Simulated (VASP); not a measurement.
# CoPd (R-3m) in VASP: a series of runs

CoPd is run at these levels: PBEsol; tasks: single point.

Program: VASP 6.6.1. These are calculated values, not measurements. Logs are shortened: lines on timing, memory, paths and dates and some standing lists are left out, and cuts for length are marked.

### 1 The cell of the first run

The structure is trigonal, space group R-3m (No. 166). The conventional cell has a = 2.655 Å, b = 2.655 Å, c = 12.708 Å, α = 90.00°, β = 90.00°, γ = 120.00°. Co (site symmetry -3m) has 6 Pd at 2.61 Å and 6 Co at 2.66 Å within 3.4 Å. Within 3.4 Å of Pd (site symmetry -3m) lie 6 Co at 2.61 Å and 6 Pd at 2.66 Å.

### 2 Single point, PBEsol, collinear spin, ferromagnetic start (12.93 Å³/atom)

The input, INCAR:

```
PREC     = Accurate       # precision mode
ENCUT    = 600            # plane-wave cutoff, eV
EDIFF    = 1E-6           # SCF threshold, eV
ISMEAR   = -1             # smearing method
SIGMA    = 0.1            # smearing width, eV
LREAL    = False          # projectors in reciprocal space
LASPH    = True           # aspherical terms in the spheres
NELM     = 200            # most SCF steps
ALGO     = Normal         # electronic algorithm
ISIF     = 2              # what is computed and relaxed
LWAVE    = False          # write WAVECAR
LCHARG   = False          # write CHGCAR
ISPIN    = 2              # spin polarisation
MAGMOM   = 2 0            # initial moments
LORBIT   = 11             # projections on sites
LMAXMIX  = 4              # l up to which the mixer works
GGA      = PS             # functional
NBANDS   = 20             # bands
GGA_COMPAT= False
```

The input, KPOINTS:

```
Automatic mesh
0
Gamma
  14 14 14
```

The input, POSCAR:

```
CoPd
1.0
    1.3277425493      0.7665725182      4.2358863311
   -1.3277425493      0.7665725182      4.2358863311
    0.0000000000     -1.5331450365      4.2358863311
Co Pd
1 1
Direct
    0.0000000000      0.0000000000      0.0000000000
    0.5000000000      0.5000000000      0.5000000000
```

Potentials or basis: VASP PAW PBE potentials, release 64 (Co, Pd).

Command:

```sh
cat potpaw_PBE.64/Co/POTCAR potpaw_PBE.64/Pd/POTCAR > POTCAR
mpirun -np 1 vasp_std > vasp.out
```

OUTCAR:

```text
PREC = Accurate
   ENCUT = 600
   EDIFF = 1E-6
   ISMEAR = -1
   LREAL = False
   LASPH = True
   NELM = 200
   ISIF = 2
   ISPIN = 2
   LORBIT = 11
   GGA = PS

 ion  position               nearest neighbor table
   1  0.000  0.000  0.000-   2 2.61   2 2.61   2 2.61   2 2.61   2 2.61   2 2.61
   2  0.500  0.500  0.500-   1 2.61   1 2.61   1 2.61   1 2.61   1 2.61   1 2.61

  LATTYP: Found a trigonal (rhomboedric) cell.
 ALAT       =     4.5048048474
 COS(alpha) =     0.8262576152

  Lattice vectors:

 A1 = (   1.3277425493,   0.7665725182,   4.2358863311)
 A2 = (  -1.3277425493,   0.7665725182,   4.2358863311)
 A3 = (   0.0000000000,  -1.5331450365,   4.2358863311)

Analysis of symmetry for initial positions (statically):
=====================================================================
 Subroutine PRICEL returns:
 Original cell was already a primitive cell.

 Routine SETGRP: Setting up the symmetry group for a
 trigonal (rhombohedral) supercell.

 Subroutine GETGRP returns: Found 12 space group operations
 (whereof 12 operations were pure point group operations)
 out of a pool of 12 trial point group operations.

The static configuration has the point symmetry D_3d.

Analysis of symmetry for dynamics (positions and initial velocities):
=====================================================================
 Subroutine PRICEL returns:
 Original cell was already a primitive cell.

 Routine SETGRP: Setting up the symmetry group for a
 trigonal (rhombohedral) supercell.

 Subroutine GETGRP returns: Found 12 space group operations
 (whereof 12 operations were pure point group operations)
 out of a pool of 12 trial point group operations.

The dynamic configuration has the point symmetry D_3d.

Analysis of structural, dynamic, and magnetic symmetry:
=====================================================================
 Subroutine PRICEL returns:
 Original cell was already a primitive cell.

 Routine SETGRP: Setting up the symmetry group for a
 trigonal (rhombohedral) supercell.

 Subroutine GETGRP returns: Found 12 space group operations
 (whereof 12 operations were pure point group operations)
 out of a pool of 12 trial point group operations.

The overall configuration has the point symmetry D_3d.

 Subroutine INISYM returns: Found 12 space group operations
 (whereof 12 operations are pure point group operations),
[... 112 lines left out ...]
   EFERMI_NEDOS =   21; number of points for ismear=-14 and -15
   IALGO  =     38    algorithm
   IMIX   =      4    mixing-type and parameters
     AMIX     =   0.40;   BMIX     =  1.00
     AMIX_MAG =   1.60;   BMIX_MAG =  1.00
  volume/ion in A,a.u.               =      12.93        87.28
  Fermi-wavevector in a.u.,A,eV,Ry     =   1.477084  2.791284 29.684873  2.181777
  Thomas-Fermi vector in A             =   2.591531
   LORBIT       =     11    0 simple, 1 ext, 2 COOP (PROOUT), +10 PAW based schemes
   GGA     = PS    functional components
   LHFCALC =     F    Hartree Fock is set to
   AEXX    =    0.0000 exact exchange contribution
   IVDW    =     0    specifies the selected vdW correction
   LEPSILON=     F    determine dielectric tensor
   LRPA    =     F    only Hartree local field effects (RPA)
 spin polarized calculation
  energy-cutoff  :      600.00
  volume of cell :       25.87
 maximum number of plane-waves:       880
   NGX = 17   NGY = 17   NGZ = 17

 number of electron      18.9999999 magnetization       2.1204827

 Free energy of the ion-electron system (eV)
  ---------------------------------------------------
  ext. energy  EPLUGINS =         0.00000000
  ---------------------------------------------------
  free energy    TOTEN  =       -13.51298561 eV

  energy without entropy =      -13.43834310  energy(sigma->0) =      -13.47566436

 E-fermi :  10.0803     XC(G=0): -13.4042

 val. band max:       10.0771453996   @ k =   0.2857   0.2143   0.0714
 cond. band min:      10.0807711997   @ k =   0.3571   0.2857   0.2143
 fundamental gap:      0.0036258001
 Fermi energy:        10.0803072274

 spin component 1

 k-point     1 :       0.0000    0.0000    0.0000
  band No.  band energies     occupation
      1       1.7365      1.00000
      2       4.2117      1.00000
      3       6.4952      1.00000
      4       6.4952      1.00000
      5       7.1662      1.00000
      6       7.1662      1.00000
[... 541 lines left out ...]
     19      33.0260      0.00000
     20      33.3231      0.00000

 [... further k-points ...]

 spin component 2

 k-point     1 :       0.0000    0.0000    0.0000
  band No.  band energies     occupation
      1       1.7884      1.00000
      2       4.4970      1.00000
      3       6.8084      1.00000
      4       6.8084      1.00000
      5       8.1336      1.00000
      6       8.1336      1.00000
[... 541 lines left out ...]
     19      33.1112      0.00000
     20      33.4362      0.00000

 [... further k-points ...]

------------------------ aborting loop because EDIFF is reached ----------------------------------------

  FORCE on cell =-STRESS in cart. coord.  units (eV):
  Direction    XX          YY          ZZ          XY          YZ          ZX
  --------------------------------------------------------------------------------------
  -------------------------------------------------------------------------------------
  Total       -0.5778520     -0.5778520     -0.3535756     -0.0000000      0.0000000      0.0000000
  in kB      -35.7902357    -35.7902357    -21.8992963     -0.0000000      0.0000000      0.0000000
  external PRESSURE =     -31.1599226 kB  Pullay stress =       0.0000000 kB

 VOLUME and BASIS-vectors are now :
 -----------------------------------------------------------------------------
  energy-cutoff  :      600.00
  volume of cell :       25.87
      direct lattice vectors                 reciprocal lattice vectors
     1.327742549  0.766572518  4.235886331     0.376579029  0.217418004  0.078692700
    -1.327742549  0.766572518  4.235886331    -0.376579029  0.217418004  0.078692700
     0.000000000 -1.533145036  4.235886331     0.000000000 -0.434836008  0.078692700

 POSITION                                       TOTAL-FORCE (eV/Angst)
 -----------------------------------------------------------------------------------
      0.00000      0.00000      0.00000         0.000000     -0.000000     -0.000000
      0.00000     -0.00000      6.35383         0.000000      0.000000      0.000000
 -----------------------------------------------------------------------------------
    total drift:                                0.000000     -0.000000      0.000000

  FREE ENERGIE OF THE ION-ELECTRON SYSTEM (eV)
  ---------------------------------------------------
  free  energy   TOTEN  =       -13.5129856134 eV

  energy  without entropy=      -13.4383431017  energy(sigma->0) =      -13.47566436

 total charge

# of ion       s       p       d       tot
------------------------------------------
    1        0.431   0.414   7.191   8.035
    2        0.550   0.615   8.495   9.660
--------------------------------------------------
tot          0.981   1.029  15.686  17.695

 magnetization (x)

# of ion       s       p       d       tot
------------------------------------------
    1       -0.007  -0.022   1.910   1.881
    2       -0.011  -0.041   0.310   0.258
--------------------------------------------------
tot         -0.018  -0.064   2.220   2.138
```

Wall time 3.9 min (1 thread of Intel Xeon 6975P-C (Granite Rapids), shared host); peak memory 0.47 GiB.

Results:

```yaml
Free_energy: -13.5130 eV
Pressure: -3.1 GPa
Net_moment: 2.12 μB per cell
Site_moments: Co +1.88; Pd +0.26 μB
Valence_electrons_inside_the_program's_atomic_spheres: Co 8.04; Pd 9.66
```

Levels at points of the mesh, in eV from the Fermi level:
Spin up:
| k point | band 8 | band 9 | band 10 | band 11 | band 12 | band 13 | band 14 | band 15 |
| --- | --- | --- | --- | --- | --- | --- | --- | --- |
| (0.00, 0.00, 0.00) | -1.76 | -1.76 | -0.77 | -0.77 | 0.24 | 6.63 | 17.20 | 19.39 |
| (0.50, 0.00, 0.00) | -2.12 | -1.08 | -0.23 | 2.05 | 3.15 | 7.74 | 9.61 | 13.11 |
| (0.50, 0.50, 0.00) | -0.75 | -0.51 | -0.19 | -0.07 | 2.59 | 6.14 | 9.86 | 12.93 |
| (0.50, 0.50, 0.50) | -2.46 | -1.83 | -1.83 | -1.59 | -1.59 | 13.44 | 15.82 | 17.87 |
Spin down:
```
           k point  band 6  band 7  band 8  band 9  band 10  band 11
(0.00, 0.00, 0.00)   -1.95   -1.49   -0.25   -0.25     0.28     0.74
(0.50, 0.00, 0.00)   -2.00   -1.08   -0.13   -0.01     0.93     3.07
(0.50, 0.50, 0.00)   -0.07   -0.04    0.57    0.75     0.87     1.00
(0.50, 0.50, 0.50)   -1.37   -1.37   -1.32   -0.66    -0.66     0.22
```

Caveat: the cell stands under tension; the PAW data sets were made with another functional, which shifts forces and pressure a little.

### 3 Single point, PBEsol, collinear spin, ferromagnetic start (14.01 Å³/atom)

This run uses another cell than the first one, of 14.01 Å³/atom.

The input, INCAR:

```
SYSTEM = CoPd
ALGO     = Normal         ! electronic algorithm
EDIFF    = 1E-6           ! SCF threshold, eV
ENCUT    = 600            ! plane-wave cutoff, eV
GGA      = PS             ! functional
GGA_COMPAT= .FALSE.      
ISIF     = 2              ! what is computed and relaxed
ISMEAR   = -1             ! smearing method
ISPIN    = 2              ! spin polarisation
LASPH    = .TRUE.         ! aspherical terms in the spheres
LCHARG   = .FALSE.        ! write CHGCAR
LMAXMIX  = 4              ! l up to which the mixer works
LORBIT   = 11             ! projections on sites
LREAL    = .FALSE.        ! projectors in reciprocal space
LWAVE    = .FALSE.        ! write WAVECAR
MAGMOM   = 2 0            ! initial moments
NBANDS   = 20             ! bands
NELM     = 200            ! most SCF steps
PREC     = Accurate       ! precision mode
SIGMA    = 0.1            ! smearing width, eV
```

The input, KPOINTS:

```
k-points
0
G
  14 14 14
  0 0 0
```

The input, POSCAR:

```
CoPd
1.0
    1.3636447405      0.7873006580      4.3504248018
   -1.3636447405      0.7873006580      4.3504248018
    0.0000000000     -1.5746013160      4.3504248018
Co Pd
1 1
Direct
    0.0000000000      0.0000000000      0.0000000000
    0.5000000000      0.5000000000      0.5000000000
```

Potentials or basis: VASP PAW PBE potentials, release 64 (Co, Pd).

Command:

```sh
cat potpaw_PBE.64/Co/POTCAR potpaw_PBE.64/Pd/POTCAR > POTCAR
mpirun -np 1 vasp_std > vasp.out
```

Run time: 6.2 min. Hardware: 1 thread of Intel Xeon 6975P-C (Granite Rapids), shared host; peak memory 0.54 GiB.

Results (log left out):

* Free energy: -13.3804 eV
* Pressure: -15.8 GPa
* Net moment: 2.17 μB per cell
* Site moments: Co +1.95; Pd +0.25 μB
* Valence electrons inside the program's atomic spheres: Co 7.91; Pd 9.48

Stress tensor (GPa, compression positive):
```
-16.10   0.00   0.00
  0.00 -16.10   0.00
  0.00   0.00 -15.06
```

Levels at points of the mesh, in eV from the Fermi level:
Spin up:
```csv
k point,band 8,band 9,band 10,band 11,band 12,band 13,band 14,band 15
"(0.00, 0.00, 0.00)",-1.77,-1.77,-0.84,-0.84,0.34,5.98,17.04,19.00
"(0.50, 0.00, 0.00)",-2.05,-1.21,-0.27,1.81,2.89,7.26,8.93,12.50
"(0.50, 0.50, 0.00)",-0.84,-0.61,-0.24,0.05,2.54,5.50,9.07,12.34
"(0.50, 0.50, 0.50)",-2.42,-1.89,-1.89,-1.48,-1.48,12.82,14.85,17.68
```
Spin down:
| k point | band 6 | band 7 | band 8 | band 9 | band 10 | band 11 |
| --- | --- | --- | --- | --- | --- | --- |
| (0.00, 0.00, 0.00) | -1.76 | -1.33 | -0.22 | -0.22 | 0.37 | 0.67 |
| (0.50, 0.00, 0.00) | -1.75 | -0.93 | -0.08 | -0.06 | 0.84 | 2.82 |
| (0.50, 0.50, 0.00) | -0.08 | 0.04 | 0.49 | 0.68 | 0.77 | 0.90 |
| (0.50, 0.50, 0.50) | -1.27 | -1.27 | -1.15 | -0.57 | -0.57 | 0.23 |

Caveat: the cell stands under tension; the PAW data sets were made with another functional, which shifts forces and pressure a little.
